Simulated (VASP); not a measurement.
# NbAu2 (P6/mmm) in VASP: notebook, part 3 of 7

VASP 6.6.1. Earlier steps stand in the parts before.

### 32 Equation of state, LDA, 17.19 Å³/atom

INCAR reads:

```
PREC = Accurate
ENCUT = 600
EDIFF = 1E-6
ISMEAR = 1
SIGMA = 0.1
LREAL = F
LASPH = T
NELM = 100
ALGO = Normal
ISIF = 2
LWAVE = F
LCHARG = F
ADDGRID = F
```

KPOINTS reads:

```
Automatic mesh
0
Gamma
  2 2 3
```

POSCAR reads:

```
NbAu2
1.0
    4.6556465330      0.0000000000      0.0000000000
   -2.3278232665      4.0319081685      0.0000000000
    0.0000000000      0.0000000000      2.7469324446
Au Nb
2 1
Direct
    0.6666666667      0.3333333333      0.5000000000
    0.3333333333      0.6666666667      0.5000000000
    0.0000000000      0.0000000000      0.0000000000
```

The run is started by

```console
cat potpaw_LDA.64/Au/POTCAR potpaw_LDA.64/Nb_sv/POTCAR > POTCAR
mpirun -np 1 vasp_std > vasp.out
```

Wall time 3.5 s (1 thread of Intel Xeon 6975P-C (Granite Rapids), shared host); peak memory 0.15 GiB.

The run converged, but some of its settings lie outside the range that counts as converged, so its numbers aren't taken as properties of the crystal.

Results:

```
Free energy            : -20.4463 eV
Pressure               : -6.9 GPa
Band gap on the k mesh : none (metal or under the smearing width)
```

Caveat: the k mesh is coarse (spacing up to 0.78 Å⁻¹), so the values aren't converged.

### 33 Equation of state, LDA, 16.19 Å³/atom

Changes to INCAR since step 32:

```diff
@@ -1,3 +1,3 @@
 PREC = Accurate
-ENCUT = 600
+ENCUT = 300
 EDIFF = 1E-6
```

KPOINTS reads:

```
Automatic mesh
0
Gamma
  3 3 4
```

POSCAR reads:

```
NbAu2
1.0
    4.5634311595      0.0000000000      0.0000000000
   -2.2817155798      3.9520473125      0.0000000000
    0.0000000000      0.0000000000      2.6925233740
Au Nb
2 1
Direct
    0.6666666667      0.3333333333      0.5000000000
    0.3333333333      0.6666666667      0.5000000000
    0.0000000000      0.0000000000      0.0000000000
```

Potentials or basis: VASP PAW LDA potentials, release 64 (Au, Nb_sv).

The run is started by

```console
cat potpaw_LDA.64/Au/POTCAR potpaw_LDA.64/Nb_sv/POTCAR > POTCAR
mpirun -np 1 vasp_std > vasp.out
```

Wall time 3.2 s (1 thread of Intel Xeon 6975P-C (Granite Rapids), shared host); peak memory 0.12 GiB.

The run converged, but some of its settings lie outside the range that counts as converged, so its numbers aren't taken as properties of the crystal.

Results:

- Free energy: -20.3129 eV
- Band gap on the k mesh: none (metal or under the smearing width)

Caveat: the k mesh is coarse (spacing up to 0.58 Å⁻¹), so the values aren't converged; the cutoff is under 1.25 times the usual one of these potentials, so pressure, stress and relaxed cells hold a basis-set (Pulay) error.

### 34 Equation of state, LDA, 17.19 Å³/atom

INCAR is that of step 33.

KPOINTS is that of step 33.

POSCAR reads:

```
NbAu2
1.0
    4.6556465330      0.0000000000      0.0000000000
   -2.3278232665      4.0319081685      0.0000000000
    0.0000000000      0.0000000000      2.7469324446
Au Nb
2 1
Direct
    0.6666666667      0.3333333333      0.5000000000
    0.3333333333      0.6666666667      0.5000000000
    0.0000000000      0.0000000000      0.0000000000
```

The run is started by

```console
cat potpaw_LDA.64/Au/POTCAR potpaw_LDA.64/Nb_sv/POTCAR > POTCAR
mpirun -np 1 vasp_std > vasp.out
```

It took 3 s on 1 thread of Intel Xeon 6975P-C (Granite Rapids), shared host; peak memory 0.12 GiB.

These settings aren't checked as converged: the numbers below hold their error.

Results:

```yaml
Free_energy: -20.3096 eV
Band_gap_on_the_k_mesh: none (metal or under the smearing width)
```

Caveat: the k mesh is coarse (spacing up to 0.57 Å⁻¹), so the values aren't converged; the cutoff is under 1.25 times the usual one of these potentials, so pressure, stress and relaxed cells hold a basis-set (Pulay) error.

### 35 Equation of state, LDA, 16.19 Å³/atom

Changes to INCAR since step 34:

```diff
@@ -1,3 +1,3 @@
 PREC = Accurate
-ENCUT = 300
+ENCUT = 400
 EDIFF = 1E-6
```

KPOINTS is that of step 34.

POSCAR reads:

```
NbAu2
1.0
    4.5634311595      0.0000000000      0.0000000000
   -2.2817155798      3.9520473125      0.0000000000
    0.0000000000      0.0000000000      2.6925233740
Au Nb
2 1
Direct
    0.6666666667      0.3333333333      0.5000000000
    0.3333333333      0.6666666667      0.5000000000
    0.0000000000      0.0000000000      0.0000000000
```

The run is started by

```console
cat potpaw_LDA.64/Au/POTCAR potpaw_LDA.64/Nb_sv/POTCAR > POTCAR
mpirun -np 1 vasp_std > vasp.out
```

Run time: 4.1 s. Hardware: 1 thread of Intel Xeon 6975P-C (Granite Rapids), shared host; peak memory 0.13 GiB.

These settings aren't checked as converged: the numbers below hold their error.

What came out:

```
Free energy            : -20.2921 eV
Pressure               : 6.4 GPa
Band gap on the k mesh : none (metal or under the smearing width)
```

Caveat: the k mesh is coarse (spacing up to 0.58 Å⁻¹), so the values aren't converged.

### 36 Equation of state, LDA, 17.19 Å³/atom

INCAR is that of step 35.

KPOINTS is that of step 35.

POSCAR reads:

```
NbAu2
1.0
    4.6556465330      0.0000000000      0.0000000000
   -2.3278232665      4.0319081685      0.0000000000
    0.0000000000      0.0000000000      2.7469324446
Au Nb
2 1
Direct
    0.6666666667      0.3333333333      0.5000000000
    0.3333333333      0.6666666667      0.5000000000
    0.0000000000      0.0000000000      0.0000000000
```

Potentials or basis: VASP PAW LDA potentials, release 64 (Au, Nb_sv).

The run is started by

```console
cat potpaw_LDA.64/Au/POTCAR potpaw_LDA.64/Nb_sv/POTCAR > POTCAR
mpirun -np 1 vasp_std > vasp.out
```

Run time: 4.2 s. Hardware: 1 thread of Intel Xeon 6975P-C (Granite Rapids), shared host; peak memory 0.13 GiB.

The run converged, but some of its settings lie outside the range that counts as converged, so its numbers aren't taken as properties of the crystal.

Results:

```yaml
Free_energy: -20.2892 eV
Pressure: -6.5 GPa
Band_gap_on_the_k_mesh: none (metal or under the smearing width)
```

Caveat: the k mesh is coarse (spacing up to 0.57 Å⁻¹), so the values aren't converged.

### 37 Equation of state, LDA, 16.19 Å³/atom

Changes to INCAR since step 36:

```diff
@@ -4,3 +4,3 @@
 ISMEAR = 1
-SIGMA = 0.1
+SIGMA = 0.4
 LREAL = F
```

KPOINTS is that of step 36.

POSCAR reads:

```
NbAu2
1.0
    4.5634311595      0.0000000000      0.0000000000
   -2.2817155798      3.9520473125      0.0000000000
    0.0000000000      0.0000000000      2.6925233740
Au Nb
2 1
Direct
    0.6666666667      0.3333333333      0.5000000000
    0.3333333333      0.6666666667      0.5000000000
    0.0000000000      0.0000000000      0.0000000000
```

The run is started by

```console
cat potpaw_LDA.64/Au/POTCAR potpaw_LDA.64/Nb_sv/POTCAR > POTCAR
mpirun -np 1 vasp_std > vasp.out
```

Run time: 3.6 s. Hardware: 1 thread of Intel Xeon 6975P-C (Granite Rapids), shared host; peak memory 0.13 GiB.

These settings aren't checked as converged: the numbers below hold their error.

Results:

* Free energy: -20.3200 eV
* Pressure: 6.1 GPa
* Band gap on the k mesh: none (metal or under the smearing width)

Caveat: the k mesh is coarse (spacing up to 0.58 Å⁻¹), so the values aren't converged.

### 38 Equation of state, LDA, 17.19 Å³/atom

INCAR is that of step 37.

KPOINTS is that of step 37.

POSCAR reads:

```
NbAu2
1.0
    4.6556465330      0.0000000000      0.0000000000
   -2.3278232665      4.0319081685      0.0000000000
    0.0000000000      0.0000000000      2.7469324446
Au Nb
2 1
Direct
    0.6666666667      0.3333333333      0.5000000000
    0.3333333333      0.6666666667      0.5000000000
    0.0000000000      0.0000000000      0.0000000000
```

The run is started by

```console
cat potpaw_LDA.64/Au/POTCAR potpaw_LDA.64/Nb_sv/POTCAR > POTCAR
mpirun -np 1 vasp_std > vasp.out
```

It took 3.6 s on 1 thread of Intel Xeon 6975P-C (Granite Rapids), shared host; peak memory 0.13 GiB.

These settings aren't checked as converged: the numbers below hold their error.

Results:

```
Free energy            : -20.3120 eV
Pressure               : -6.7 GPa
Band gap on the k mesh : none (metal or under the smearing width)
```

Caveat: the k mesh is coarse (spacing up to 0.57 Å⁻¹), so the values aren't converged.

### 39 Equation of state, LDA, 16.19 Å³/atom

Changes to INCAR since step 38:

```diff
@@ -4,3 +4,3 @@
 ISMEAR = 1
-SIGMA = 0.4
+SIGMA = 0.2
 LREAL = F
```

KPOINTS is that of step 38.

POSCAR reads:

```
NbAu2
1.0
    4.5634311595      0.0000000000      0.0000000000
   -2.2817155798      3.9520473125      0.0000000000
    0.0000000000      0.0000000000      2.6925233740
Au Nb
2 1
Direct
    0.6666666667      0.3333333333      0.5000000000
    0.3333333333      0.6666666667      0.5000000000
    0.0000000000      0.0000000000      0.0000000000
```

Potentials or basis: VASP PAW LDA potentials, release 64 (Au, Nb_sv).

The run is started by

```console
cat potpaw_LDA.64/Au/POTCAR potpaw_LDA.64/Nb_sv/POTCAR > POTCAR
mpirun -np 1 vasp_std > vasp.out
```

Run time: 3.9 s. Hardware: 1 thread of Intel Xeon 6975P-C (Granite Rapids), shared host; peak memory 0.13 GiB.

The run converged, but some of its settings lie outside the range that counts as converged, so its numbers aren't taken as properties of the crystal.

Results:

```yaml
Free_energy: -20.3037 eV
Pressure: 6.2 GPa
Band_gap_on_the_k_mesh: none (metal or under the smearing width)
```

Caveat: the k mesh is coarse (spacing up to 0.58 Å⁻¹), so the values aren't converged.

### 40 Equation of state, LDA, 17.19 Å³/atom

INCAR is that of step 39.

KPOINTS is that of step 39.

POSCAR reads:

```
NbAu2
1.0
    4.6556465330      0.0000000000      0.0000000000
   -2.3278232665      4.0319081685      0.0000000000
    0.0000000000      0.0000000000      2.7469324446
Au Nb
2 1
Direct
    0.6666666667      0.3333333333      0.5000000000
    0.3333333333      0.6666666667      0.5000000000
    0.0000000000      0.0000000000      0.0000000000
```

The run is started by

```console
cat potpaw_LDA.64/Au/POTCAR potpaw_LDA.64/Nb_sv/POTCAR > POTCAR
mpirun -np 1 vasp_std > vasp.out
```

It took 3.9 s on 1 thread of Intel Xeon 6975P-C (Granite Rapids), shared host; peak memory 0.13 GiB.

The run converged, but some of its settings lie outside the range that counts as converged, so its numbers aren't taken as properties of the crystal.

What came out:

```yaml
Free_energy: -20.2980 eV
Pressure: -6.6 GPa
Band_gap_on_the_k_mesh: none (metal or under the smearing width)
```

Caveat: the k mesh is coarse (spacing up to 0.57 Å⁻¹), so the values aren't converged.

### 41 Equation of state, LDA, 16.19 Å³/atom

Changes to INCAR since step 40:

```diff
@@ -4,3 +4,3 @@
 ISMEAR = 1
-SIGMA = 0.2
+SIGMA = 0.05
 LREAL = F
```

KPOINTS is that of step 40.

POSCAR reads:

```
NbAu2
1.0
    4.5634311595      0.0000000000      0.0000000000
   -2.2817155798      3.9520473125      0.0000000000
    0.0000000000      0.0000000000      2.6925233740
Au Nb
2 1
Direct
    0.6666666667      0.3333333333      0.5000000000
    0.3333333333      0.6666666667      0.5000000000
    0.0000000000      0.0000000000      0.0000000000
```

The run is started by

```console
cat potpaw_LDA.64/Au/POTCAR potpaw_LDA.64/Nb_sv/POTCAR > POTCAR
mpirun -np 1 vasp_std > vasp.out
```

Run time: 4 s. Hardware: 1 thread of Intel Xeon 6975P-C (Granite Rapids), shared host; peak memory 0.13 GiB.

These settings aren't checked as converged: the numbers below hold their error.

What came out:

```yaml
Free_energy: -20.2865 eV
Pressure: 6.5 GPa
Band_gap_on_the_k_mesh: none (metal or under the smearing width)
```

Caveat: the k mesh is coarse (spacing up to 0.58 Å⁻¹), so the values aren't converged.

### 42 Equation of state, LDA, 17.19 Å³/atom

INCAR is that of step 41.

KPOINTS is that of step 41.

POSCAR reads:

```
NbAu2
1.0
    4.6556465330      0.0000000000      0.0000000000
   -2.3278232665      4.0319081685      0.0000000000
    0.0000000000      0.0000000000      2.7469324446
Au Nb
2 1
Direct
    0.6666666667      0.3333333333      0.5000000000
    0.3333333333      0.6666666667      0.5000000000
    0.0000000000      0.0000000000      0.0000000000
```

Potentials or basis: VASP PAW LDA potentials, release 64 (Au, Nb_sv).

The run is started by

```console
cat potpaw_LDA.64/Au/POTCAR potpaw_LDA.64/Nb_sv/POTCAR > POTCAR
mpirun -np 1 vasp_std > vasp.out
```

Run time: 4.3 s. Hardware: 1 thread of Intel Xeon 6975P-C (Granite Rapids), shared host; peak memory 0.13 GiB.

The run converged, but some of its settings lie outside the range that counts as converged, so its numbers aren't taken as properties of the crystal.

What came out:

```yaml
Free_energy: -20.2853 eV
Pressure: -6.4 GPa
Band_gap_on_the_k_mesh: none (metal or under the smearing width)
```

Caveat: the k mesh is coarse (spacing up to 0.57 Å⁻¹), so the values aren't converged.

### 43 Equation of state, LDA, 16.19 Å³/atom

Changes to INCAR since step 42:

```diff
@@ -4,3 +4,3 @@
 ISMEAR = 1
-SIGMA = 0.05
+SIGMA = 0.02
 LREAL = F
```

KPOINTS is that of step 42.

POSCAR reads:

```
NbAu2
1.0
    4.5634311595      0.0000000000      0.0000000000
   -2.2817155798      3.9520473125      0.0000000000
    0.0000000000      0.0000000000      2.6925233740
Au Nb
2 1
Direct
    0.6666666667      0.3333333333      0.5000000000
    0.3333333333      0.6666666667      0.5000000000
    0.0000000000      0.0000000000      0.0000000000
```

The run is started by

```console
cat potpaw_LDA.64/Au/POTCAR potpaw_LDA.64/Nb_sv/POTCAR > POTCAR
mpirun -np 1 vasp_std > vasp.out
```

It took 4.4 s on 1 thread of Intel Xeon 6975P-C (Granite Rapids), shared host; peak memory 0.13 GiB.

These settings aren't checked as converged: the numbers below hold their error.

Results:

```
Free energy            : -20.2836 eV
Pressure               : 6.5 GPa
Band gap on the k mesh : none (metal or under the smearing width)
```

Caveat: the k mesh is coarse (spacing up to 0.58 Å⁻¹), so the values aren't converged.

### 44 Equation of state, LDA, 17.19 Å³/atom

INCAR is that of step 43.

KPOINTS is that of step 43.

POSCAR reads:

```
NbAu2
1.0
    4.6556465330      0.0000000000      0.0000000000
   -2.3278232665      4.0319081685      0.0000000000
    0.0000000000      0.0000000000      2.7469324446
Au Nb
2 1
Direct
    0.6666666667      0.3333333333      0.5000000000
    0.3333333333      0.6666666667      0.5000000000
    0.0000000000      0.0000000000      0.0000000000
```

The run is started by

```console
cat potpaw_LDA.64/Au/POTCAR potpaw_LDA.64/Nb_sv/POTCAR > POTCAR
mpirun -np 1 vasp_std > vasp.out
```

Run time: 4.4 s. Hardware: 1 thread of Intel Xeon 6975P-C (Granite Rapids), shared host; peak memory 0.13 GiB.

These settings aren't checked as converged: the numbers below hold their error.

What came out:

* Free energy: -20.2831 eV
* Pressure: -6.4 GPa
* Band gap on the k mesh: none (metal or under the smearing width)

Caveat: the k mesh is coarse (spacing up to 0.57 Å⁻¹), so the values aren't converged.

### 45 Equation of state, LDA, 16.19 Å³/atom

INCAR reads:

```
PREC = Low
ENCUT = 400
EDIFF = 1E-6
ISMEAR = 1
SIGMA = 0.1
LREAL = F
LASPH = T
NELM = 100
ALGO = Normal
ISIF = 2
LWAVE = F
LCHARG = F
ADDGRID = F
```

KPOINTS is that of step 44.

POSCAR reads:

```
NbAu2
1.0
    4.5634311595      0.0000000000      0.0000000000
   -2.2817155798      3.9520473125      0.0000000000
    0.0000000000      0.0000000000      2.6925233740
Au Nb
2 1
Direct
    0.6666666667      0.3333333333      0.5000000000
    0.3333333333      0.6666666667      0.5000000000
    0.0000000000      0.0000000000      0.0000000000
```

Potentials or basis: VASP PAW LDA potentials, release 64 (Au, Nb_sv).

The run is started by

```console
cat potpaw_LDA.64/Au/POTCAR potpaw_LDA.64/Nb_sv/POTCAR > POTCAR
mpirun -np 1 vasp_std > vasp.out
```

Wall time 2.4 s (1 thread of Intel Xeon 6975P-C (Granite Rapids), shared host); peak memory 0.11 GiB.

These settings aren't checked as converged: the numbers below hold their error.

Results:

```
Free energy            : -20.2941 eV
Pressure               : 6.4 GPa
Band gap on the k mesh : none (metal or under the smearing width)
```

Caveat: the k mesh is coarse (spacing up to 0.58 Å⁻¹), so the values aren't converged.

### 46 Equation of state, LDA, 17.19 Å³/atom

INCAR is that of step 45.

KPOINTS is that of step 45.

POSCAR reads:

```
NbAu2
1.0
    4.6556465330      0.0000000000      0.0000000000
   -2.3278232665      4.0319081685      0.0000000000
    0.0000000000      0.0000000000      2.7469324446
Au Nb
2 1
Direct
    0.6666666667      0.3333333333      0.5000000000
    0.3333333333      0.6666666667      0.5000000000
    0.0000000000      0.0000000000      0.0000000000
```

The run is started by

```console
cat potpaw_LDA.64/Au/POTCAR potpaw_LDA.64/Nb_sv/POTCAR > POTCAR
mpirun -np 1 vasp_std > vasp.out
```

Wall time 2.4 s (1 thread of Intel Xeon 6975P-C (Granite Rapids), shared host); peak memory 0.11 GiB.

The run converged, but some of its settings lie outside the range that counts as converged, so its numbers aren't taken as properties of the crystal.

Results:

```yaml
Free_energy: -20.2916 eV
Pressure: -6.5 GPa
Band_gap_on_the_k_mesh: none (metal or under the smearing width)
```

Caveat: the k mesh is coarse (spacing up to 0.57 Å⁻¹), so the values aren't converged.

### 47 Equation of state, LDA, 16.19 Å³/atom

Changes to INCAR since step 46:

```diff
@@ -1,2 +1,2 @@
-PREC = Low
+PREC = Normal
 ENCUT = 400
```

KPOINTS is that of step 46.

POSCAR reads:

```
NbAu2
1.0
    4.5634311595      0.0000000000      0.0000000000
   -2.2817155798      3.9520473125      0.0000000000
    0.0000000000      0.0000000000      2.6925233740
Au Nb
2 1
Direct
    0.6666666667      0.3333333333      0.5000000000
    0.3333333333      0.6666666667      0.5000000000
    0.0000000000      0.0000000000      0.0000000000
```

The run is started by

```console
cat potpaw_LDA.64/Au/POTCAR potpaw_LDA.64/Nb_sv/POTCAR > POTCAR
mpirun -np 1 vasp_std > vasp.out
```

It took 2.6 s on 1 thread of Intel Xeon 6975P-C (Granite Rapids), shared host; peak memory 0.11 GiB.

These settings aren't checked as converged: the numbers below hold their error.

What came out:

- Free energy: -20.2920 eV
- Pressure: 6.4 GPa
- Band gap on the k mesh: none (metal or under the smearing width)

Caveat: the k mesh is coarse (spacing up to 0.58 Å⁻¹), so the values aren't converged.

### 48 Equation of state, LDA, 17.19 Å³/atom

INCAR is that of step 47.

KPOINTS is that of step 47.

POSCAR reads:

```
NbAu2
1.0
    4.6556465330      0.0000000000      0.0000000000
   -2.3278232665      4.0319081685      0.0000000000
    0.0000000000      0.0000000000      2.7469324446
Au Nb
2 1
Direct
    0.6666666667      0.3333333333      0.5000000000
    0.3333333333      0.6666666667      0.5000000000
    0.0000000000      0.0000000000      0.0000000000
```

Potentials or basis: VASP PAW LDA potentials, release 64 (Au, Nb_sv).

The run is started by

```console
cat potpaw_LDA.64/Au/POTCAR potpaw_LDA.64/Nb_sv/POTCAR > POTCAR
mpirun -np 1 vasp_std > vasp.out
```

It took 2.5 s on 1 thread of Intel Xeon 6975P-C (Granite Rapids), shared host; peak memory 0.11 GiB.

The run converged, but some of its settings lie outside the range that counts as converged, so its numbers aren't taken as properties of the crystal.

Results:

* Free energy: -20.2891 eV
* Pressure: -6.5 GPa
* Band gap on the k mesh: none (metal or under the smearing width)

Caveat: the k mesh is coarse (spacing up to 0.57 Å⁻¹), so the values aren't converged.

(Continued in part 4 of 7.)
